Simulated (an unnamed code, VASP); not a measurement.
# NaH in two plane-wave programs, part 2 of 2

Wanted: the spread between two codes on one cell, functional and k mesh.

VASP 6.6.1 and the unnamed code.

So far. Step 2 (VASP: single point, PBE): The run ends at a pressure of -1.11 GPa. Step 3 (unnamed code: single point, PBE): The run ends at a pressure of -0.65 GPa.

## Step 7: Side by side

What differs besides the data sets and the points named for the pairs above, as far as they apply: VASP's response is taken on the typed mesh, the unnamed code refines its own for the field response alone. Total energies have different zeros and are not compared.

Compared:

```csv
quantity,unnamed code,VASP,difference
ε∞ xx,3.12,3.12,+0.15 %
ε∞ yy,3.12,3.12,+0.15 %
ε∞ zz,3.12,3.12,+0.15 %
Born charge of Na1 (mean of the diagonal) (e),0.98,0.98,0.00
Born charge of H2 (mean of the diagonal) (e),-0.98,-0.98,0.00
```

## Step 8: unnamed code: single point, LDA

A single point gives forces, pressure and levels at one fixed geometry, so differences don't come from the geometry; what else differs is listed under the comparison.

input.yaml

```yaml
crystal:
  lattice:
    - [0.0, 2.44, 2.44]
    - [2.44, 0.0, 2.44]
    - [2.44, 2.44, 0.0]
  atoms:
    - { symbol: Na, position: [0.0, 0.0, 0.0] }
    - { symbol: H, position: [0.5, 0.5, 0.5] }
hamiltonian:
  xc: lda
  pseudopotentials: { kind: paw }
kpoints:
  mp_grid: { grid: [12, 12, 12] }
scf:
  occupations: { method: gaussian, width: 0.05 }
  n_extra_bands: 4
output:
  forces: true
  stress: true
  eigenvalues: true
```

Started as:

```sh
$ dft run input.yaml --threads 2 --pin off --max-ram 4608MiB --backend cpu --events-out ev --progress --plain --runs-dir out
```

Numbers of over 12 decimals in the logs are rounded to 6 here.

The program printed:

```text
[...]
Crystal: 2 atoms, lattice volume = 29.054 Å³
Basis set: ecut = 420 eV, 537 PW (Γ)
Bands: 9, of which v1, the nominal top of the filled ones, is band 5 counted from 1 (4 counted from 0)
Symmetry: 48 space group operations
[...]
k-points: 72 of 1728
[...]
Free energy (F): -1482.657631 eV
[...]
Internal energy: -1482.657631 eV  (E = F + TS)
E sigma→0 (E₀):  -1482.657631 eV
Fermi energy:    2.251634 eV
[...]
--- Stress (GPa, compression-positive) ---
       -2.611553       0.000000      -0.000000
        0.000000      -2.611553       0.000000
       -0.000000      -0.000000      -2.611553
  P = ⅓ Tr σ = -2.6116 GPa (-26.116 kbar)
--- Band table (eV; the first three rows and the last of 72) ---
[...]
[key lines of the parts left out:]
SCF converged after 6 iterations
```

It took 1.1 s on 2 threads of Arm Neoverse N1, shared host; peak memory 0.26 GiB.

The run ends at a pressure of -2.61 GPa.

## Step 9: VASP: single point, LDA

The same cell, functional (in two slightly different forms), mesh and smearing now go to VASP, with its own data sets and cutoff.

INCAR

```
SYSTEM = NaH
PREC = Accurate
ENCUT = 400
EDIFF = 1E-07
NELM = 100
ISMEAR = 0
SIGMA = 0.05
LREAL = .FALSE.
ALGO = Normal
GGA = CA
NBANDS = 20
LWAVE = .FALSE.
LCHARG = .FALSE.
KPAR = 4
LOPTICS = .TRUE.
NEDOS = 2000
CSHIFT = 0.2
```

POSCAR

```
NaH
1.0
    0.0000000000      2.4400000000      2.4400000000
    2.4400000000      0.0000000000      2.4400000000
    2.4400000000      2.4400000000      0.0000000000
Na H
1 1
Direct
    0.0000000000      0.0000000000      0.0000000000
    0.5000000000      0.5000000000      0.5000000000
```

KPOINTS

```
Automatic mesh
0
Gamma
12 12 12
0 0 0
```

PAW data sets: Na_pv and H (PBE family, release 64).

Started as:

```sh
$ mpirun -np 4 vasp_std
```

The program printed:

```text
[banner, memory and clock lines left out]
running    4 mpi-ranks, on    1 nodes
[...]
|                                                                             |
|               ----> ADVICE to this user running VASP <----                  |
|                                                                             |
|     You enforced a specific xc type in the INCAR file but a different       |
|     [... a line on the potential file left out ...]
|     I HOPE YOU KNOW WHAT YOU ARE DOING!                                     |
|                                                                             |

 LDA part: xc-table for (Slater(with rela. corr.)+CA(PZ))
 , standard interpolation
 POSCAR, INCAR and KPOINTS ok, starting setup
[...]
entering main loop
       N       E                     dE             d eps       ncg     rms          rms(c)
DAV:   1     0.582973126645E+02    0.58297E+02   -0.30580E+03  3028   0.334E+02
DAV:   2    -0.301979005533E+01   -0.61317E+02   -0.58673E+02  3256   0.153E+02
DAV:   3    -0.554784724514E+01   -0.25281E+01   -0.25210E+01  3468   0.261E+01
DAV:   4    -0.555876863354E+01   -0.10921E-01   -0.10920E-01  3384   0.171E+00
[...]
DAV:  10    -0.520300504744E+01    0.11407E-04   -0.42359E-05  3352   0.209E-02    0.191E-03
DAV:  11    -0.520300536332E+01   -0.31588E-06   -0.71436E-07  3528   0.306E-03    0.171E-03
DAV:  12    -0.520300535831E+01    0.50111E-08   -0.28459E-08  2400   0.486E-04
   1 F= -.52030054E+01 E0= -.52030054E+01  d E =-.145581E-12
 optical routines
 imaginary and real dielectric function
 recalculating local potential from charge density
 direction            1
 direction            2
 direction            3
```

Hardware: 4 MPI ranks of AMD EPYC 7R43 (Zen 3), shared host.

From OUTCAR (step 9):

```text
  Total       -0.5505432     -0.5505432     -0.5505432     -0.0000000      0.0000000      0.0000000
  in kB      -30.3600519    -30.3600519    -30.3600519     -0.0000000      0.0000000      0.0000000
  external PRESSURE =     -30.3600519 kB  Pullay stress =       0.0000000 kB

 POSITION                                       TOTAL-FORCE (eV/Angst)
 -----------------------------------------------------------------------------------
      0.00000      0.00000      0.00000         0.000000     -0.000000     -0.000000
      2.44000      2.44000      2.44000        -0.000000      0.000000      0.000000
 -----------------------------------------------------------------------------------
    total drift:                                0.000000     -0.000000     -0.000000

  FREE ENERGIE OF THE ION-ELECTRON SYSTEM (eV)
  ---------------------------------------------------
  free  energy   TOTEN  =        -5.2030053583 eV

  energy  without entropy=       -5.2030053583  energy(sigma->0) =       -5.20300536

[... 1 part as in an earlier step ...]

[... 2 further parts left out ...]
[key lines of the parts left out:]
E-fermi :  -1.0916
```

The PAW data sets were made with PBE, though LDA sets exist; this is a small mismatch.

## Step 10: Differences

What differs besides the data sets and the points named for the pairs above, as far as they apply: the two LDA forms differ slightly; the unnamed code makes its cores anew for this functional, VASP keeps those of its PBE data sets. Total energies have different zeros and are not compared.

The two programs side by side:

```csv
quantity,unnamed code,VASP,difference
pressure (GPa),-2.61,-3.04,+0.42
gap on the k mesh (eV),3.365,3.361,+0.004
```

The unnamed code's pressure holds a Pulay correction of 0.05 GPa; VASP's holds none.

## Step 11: What came out

```
difference in gap on the k mesh (single point, PBE) : 0.0064 eV
difference in ε∞ xx (dielectric response, PBE)      : 0.15 %
difference in gap on the k mesh (single point, LDA) : 0.0036 eV
```

In words: The difference in gap on the k mesh is 0.0064 eV (single point, PBE), within the 0.08 eV picked in this series as the mark of a large difference. How closely two codes agree says nothing of how well the functional describes the real material.

[Lines on the potential files, build, host, timing and source positions are cut from VASP's logs without a mark.]

[Logs are printed without paths, hosts, clocks, repeated set-up lines and the standing remarks that a program may print on its own settings, such as how far it seeks lower states.]

[Hosts, paths, dates, database ids (printed as entryN), source tags and the programs' standing remarks are cut or masked in the printed files.]
